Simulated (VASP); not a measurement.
# KRhO3 (Pm-3m) in VASP: notebook

One crystal, KRhO3, is run at these levels: BLYP+D3(BJ), LDA, PBEsol+D3(BJ); tasks: single point, relaxation of cell and atoms.

Everything below comes from runs of VASP 6.6.1. Logs are shortened: lines on timing, memory, paths and dates and some standing lists are left out, and cuts for length are marked.

### Step 1. The crystal as given

Symmetry: Pm-3m, No. 221, cubic system. The conventional cell has a = 3.944 Å, b = 3.944 Å, c = 3.944 Å, α = 90.00°, β = 90.00°, γ = 90.00°. Around K (site symmetry m-3m) lie 12 O at 2.79 Å. Rh (site symmetry m-3m) has 6 O at 1.97 Å as nearest neighbours. O (site symmetry 4/mmm) is surrounded by 2 Rh at 1.97 Å.

The cell comes from a database or a generator and needn't be the stable form of this composition.

### Step 2. Single point, BLYP+D3(BJ)

Contents of INCAR:

```
SYSTEM = KRhO3
  PREC = Accurate
  ENCUT = 520
  EDIFF = 1E-6
  ISMEAR = 1
  SIGMA = 0.1
  LREAL = .False.
  LASPH = .True.
  NELM = 60
  ALGO = Normal
  ISIF = 2
  LWAVE = .False.
  LCHARG = .False.
  GGA = B5
  ALDAX = 1.0
  AGGAX = 1.0
  AGGAC = 1.0
  ALDAC = 0.0
  IVDW = 12
  VDW_S6 = 1.0
  VDW_S8 = 2.6996
  VDW_A1 = 0.4298
  VDW_A2 = 4.2359
  NBANDS = 29
```

Contents of KPOINTS:

```
Automatic mesh
0
Gamma
  7 7 7
  0 0 0
```

Contents of POSCAR:

```
KRhO3
1.0
    3.9437021612      0.0000000000      0.0000000000
    0.0000000000      3.9437021612      0.0000000000
    0.0000000000      0.0000000000      3.9437021612
K Rh O
1 1 3
Direct
    0.0000000000      0.0000000000      0.0000000000
    0.5000000000      0.5000000000      0.5000000000
    0.5000000000      0.5000000000      0.0000000000
    0.0000000000      0.5000000000      0.5000000000
    0.5000000000      0.0000000000      0.5000000000
```

Potentials or basis: VASP PAW PBE potentials, release 64 (K_sv, Rh_pv, O).

Command:

```sh
cat potpaw_PBE.64/K_sv/POTCAR potpaw_PBE.64/Rh_pv/POTCAR potpaw_PBE.64/O/POTCAR > POTCAR
mpirun -np 1 vasp_std > vasp.out
```

OUTCAR:

```text
SYSTEM = KRhO3
   PREC = Accurate
   ENCUT = 520
   EDIFF = 1E-6
   ISMEAR = 1
   LREAL = .False.
   LASPH = .True.
   NELM = 60
   ISIF = 2
   GGA = B5
   IVDW = 12
 IVDW          = 12

 ion  position               nearest neighbor table
   1  0.000  0.000  0.000-   3 2.79   4 2.79   5 2.79   4 2.79   5 2.79   3 2.79   4 2.79   4 2.79
                             3 2.79   5 2.79   5 2.79   3 2.79   2 3.42   2 3.42   2 3.42   2 3.42
   2  0.500  0.500  0.500-   3 1.97   4 1.97   5 1.97   3 1.97   5 1.97   4 1.97   1 3.42   1 3.42
                             1 3.42   1 3.42   1 3.42   1 3.42   1 3.42   1 3.42
   3  0.500  0.500  0.000-   2 1.97   2 1.97   1 2.79   1 2.79   1 2.79   1 2.79
   4  0.000  0.500  0.500-   2 1.97   2 1.97   1 2.79   1 2.79   1 2.79   1 2.79
   5  0.500  0.000  0.500-   2 1.97   2 1.97   1 2.79   1 2.79   1 2.79   1 2.79

  LATTYP: Found a simple cubic cell.
 ALAT       =     3.9437021612

  Lattice vectors:

 A1 = (   3.9437021612,   0.0000000000,   0.0000000000)
 A2 = (   0.0000000000,   3.9437021612,   0.0000000000)
 A3 = (   0.0000000000,   0.0000000000,   3.9437021612)

Analysis of symmetry for initial positions (statically):
=====================================================================
 Subroutine PRICEL returns:
 Original cell was already a primitive cell.

 Routine SETGRP: Setting up the symmetry group for a
 simple cubic supercell.

 Subroutine GETGRP returns: Found 48 space group operations
 (whereof 48 operations were pure point group operations)
 out of a pool of 48 trial point group operations.

The static configuration has the point symmetry O_h .

Analysis of symmetry for dynamics (positions and initial velocities):
=====================================================================
 Subroutine PRICEL returns:
 Original cell was already a primitive cell.

 Routine SETGRP: Setting up the symmetry group for a
 simple cubic supercell.

 Subroutine GETGRP returns: Found 48 space group operations
 (whereof 48 operations were pure point group operations)
 out of a pool of 48 trial point group operations.

The dynamic configuration has the point symmetry O_h .

 Subroutine INISYM returns: Found 48 space group operations
 (whereof 48 operations are pure point group operations),
 and found     1 'primitive' translations

----------------------------------------------------------------------------------------

                                     Primitive cell

  volume of cell :      61.3356

[... 92 lines left out ...]
   NSW    =      0    number of steps for IOM
   IBRION =     -1    ionic relax: 0-MD 1-quasi-New 2-CG
   NFREE  =      0    steps in history (QN), initial steepest desc. (CG)
   ISIF   =      2    stress and relaxation
   ISYM   =      2    0-nonsym 1-usesym 2-fastsym
   POTIM  = 0.5000    time-step for ionic-motion
   TEBEG  =    0.0;   TEEND  =   0.0 temperature during run
   PSTRESS=    0.0 pullay stress
   NELECT =      42.0000    total number of electrons
   NUPDOWN=      -1.0000    fix difference up-down
   EMIN   =  10.00;   EMAX   =-10.00  energy-range for DOS
   EFERMI =   0.00;   METHOD = LEGACY
   ISMEAR =     1;   SIGMA  =   0.10  broadening in eV -4-tet -1-fermi 0-gaus
   EFERMI_NEDOS =   21; number of points for ismear=-14 and -15
   IALGO  =     38    algorithm
   IMIX   =      4    mixing-type and parameters
     AMIX     =   0.40;   BMIX     =  1.00
     AMIX_MAG =   1.60;   BMIX_MAG =  1.00
  volume/ion in A,a.u.               =      12.27        82.78
  Fermi-wavevector in a.u.,A,eV,Ry     =   1.442958  2.726796 28.329085  2.082129
  Thomas-Fermi vector in A             =   2.561420
   LORBIT       =      0    0 simple, 1 ext, 2 COOP (PROOUT), +10 PAW based schemes
   GGA     = B5    functional components
   LHFCALC =     F    Hartree Fock is set to
   AEXX    =    0.0000 exact exchange contribution
   IVDW    =    12    specifies the selected vdW correction
   LEPSILON=     F    determine dielectric tensor
   LRPA    =     F    only Hartree local field effects (RPA)
 non-spin polarized calculation
 Methfessel and Paxton  Order N= 1 SIGMA  =   0.10
  energy-cutoff  :      520.00
  volume of cell :       61.34
 maximum number of plane-waves:      1675
 NGX is ok and might be reduce to    30
   NGX = 15   NGY = 15   NGZ = 15

 number of electron      41.9999981 magnetization

 Free energy of the ion-electron system (eV)
  ---------------------------------------------------
  ext. energy  EPLUGINS =         0.00000000
  ---------------------------------------------------
  free energy    TOTEN  =       -25.48455900 eV

  energy without entropy =      -25.47048727  energy(sigma->0) =      -25.47986842

 E-fermi :   3.7365     XC(G=0): -10.6128

 val. band max:        3.7301498789   @ k =   0.4286   0.1429   0.1429
 cond. band min:       3.7421667285   @ k =   0.4286   0.4286   0.1429
 fundamental gap:      0.0120168496
 Fermi energy:         3.7364867972

 k-point     1 :       0.0000    0.0000    0.0000
  band No.  band energies     occupation
      1     -44.4245      2.00000
      2     -44.4245      2.00000
      3     -44.4245      2.00000
      4     -23.9932      2.00000
      5     -14.5486      2.00000
      6     -13.7395      2.00000
[... 629 lines left out ...]
     28      15.0169      0.00000
     29      15.3692      0.00000

------------------------ aborting loop because EDIFF is reached ----------------------------------------

 Edisp (eV)   -2.41859

 E8    (eV) :    -1.7353

  FORCE on cell =-STRESS in cart. coord.  units (eV):
  Direction    XX          YY          ZZ          XY          YZ          ZX
  --------------------------------------------------------------------------------------
  -------------------------------------------------------------------------------------
  Total       0.24231     0.24231     0.24231     0.00000     0.00000     0.00000
  in kB       6.32955     6.32955     6.32955     0.00000     0.00000     0.00000
  external pressure =        6.33 kB  Pullay stress =        0.00 kB

 VOLUME and BASIS-vectors are now :
 -----------------------------------------------------------------------------
  energy-cutoff  :      520.00
  volume of cell :       61.34
      direct lattice vectors                 reciprocal lattice vectors
     3.943702161  0.000000000  0.000000000     0.253568844  0.000000000  0.000000000
     0.000000000  3.943702161  0.000000000     0.000000000  0.253568844  0.000000000
     0.000000000  0.000000000  3.943702161     0.000000000  0.000000000  0.253568844

 POSITION                                       TOTAL-FORCE (eV/Angst)
 -----------------------------------------------------------------------------------
      0.00000      0.00000      0.00000         0.000000      0.000000      0.000000
      1.97185      1.97185      1.97185         0.000000      0.000000      0.000000
      1.97185      1.97185      0.00000         0.000000      0.000000      0.000000
      0.00000      1.97185      1.97185         0.000000      0.000000      0.000000
      1.97185      0.00000      1.97185         0.000000      0.000000      0.000000
 -----------------------------------------------------------------------------------
    total drift:                                0.000000      0.000000     -0.000000

  FREE ENERGIE OF THE ION-ELECTRON SYSTEM (eV)
  ---------------------------------------------------
  free  energy   TOTEN  =       -27.9031446859 eV

  energy  without entropy=      -27.8890729479  energy(sigma->0) =      -27.89845411
```

OSZICAR:

```text
N       E                     dE             d eps       ncg     rms          rms(c)
DAV:   1     0.408692351533E+03    0.40869E+03   -0.25019E+04  1160   0.152E+03
DAV:   2    -0.114139108917E+02   -0.42011E+03   -0.40532E+03  1281   0.434E+02
DAV:   3    -0.359594737095E+02   -0.24546E+02   -0.24328E+02  1338   0.104E+02
DAV:   4    -0.366589423048E+02   -0.69947E+00   -0.69785E+00  1837   0.149E+01
DAV:   5    -0.366662725390E+02   -0.73302E-02   -0.73291E-02  1340   0.140E+00    0.336E+01
DAV:   6    -0.316288381971E+02    0.50374E+01   -0.15672E+02  1280   0.630E+01    0.394E+01
DAV:   7    -0.257211042818E+02    0.59077E+01   -0.33330E+01  1270   0.417E+01    0.651E+00
DAV:   8    -0.254985783767E+02    0.22253E+00   -0.17610E+00  1310   0.976E+00    0.299E+00
DAV:   9    -0.254844654558E+02    0.14113E-01   -0.94825E-02  1350   0.254E+00    0.154E+00
DAV:  10    -0.254855516868E+02   -0.10862E-02   -0.11669E-02  1527   0.783E-01    0.268E-01
DAV:  11    -0.254846792681E+02    0.87242E-03   -0.48760E-03  1320   0.548E-01    0.117E-01
DAV:  12    -0.254845648618E+02    0.11441E-03   -0.33057E-04  1494   0.146E-01    0.335E-02
DAV:  13    -0.254845614669E+02    0.33949E-05   -0.32822E-05  1432   0.464E-02    0.155E-02
DAV:  14    -0.254845587460E+02    0.27209E-05   -0.10266E-05  1355   0.213E-02    0.600E-03
DAV:  15    -0.254845590032E+02   -0.25720E-06   -0.86900E-07   835   0.704E-03
   1 F= -.27903145E+02 E0= -.27898454E+02  d E =-.140717E-01
```

stdout:

```text
POSCAR found type information on POSCAR K RhO
 POSCAR found :  3 types and       5 ions
 scaLAPACK will be used
 -----------------------------------------------------------------------------
|                                                                             |
|                                                                             |
|     You enforced a specific xc type in the INCAR file but a different       |
|     I HOPE YOU KNOW WHAT YOU ARE DOING!                                     |
|                                                                             |
 -----------------------------------------------------------------------------

 LDA part: xc-table for (Slater(with rela. corr.)+VWN5), standard interpolation
 POSCAR, INCAR and KPOINTS ok, starting setup
 FFT: planning ... GRIDC
 FFT: planning ... GRID_SOFT
 FFT: planning ... GRID
 WAVECAR not read
 entering main loop
```

It took 27 s on 1 thread of Intel Xeon 6975P-C (Granite Rapids), shared host; peak memory 0.19 GiB.

What came out:

| Quantity | Value |
| --- | --- |
| Free energy | -27.9031 eV |
| Pressure | 0.6 GPa |
| Band gap on the k mesh | none (metal or under the smearing width) |
| Dispersion energy per atom | -0.484 eV |

Caveat: the PAW data sets were made with another functional, which shifts forces and pressure a little; pairwise dispersion overbinds metals, which lowers pressure and volume.

(Continued in part 2 of 2.)
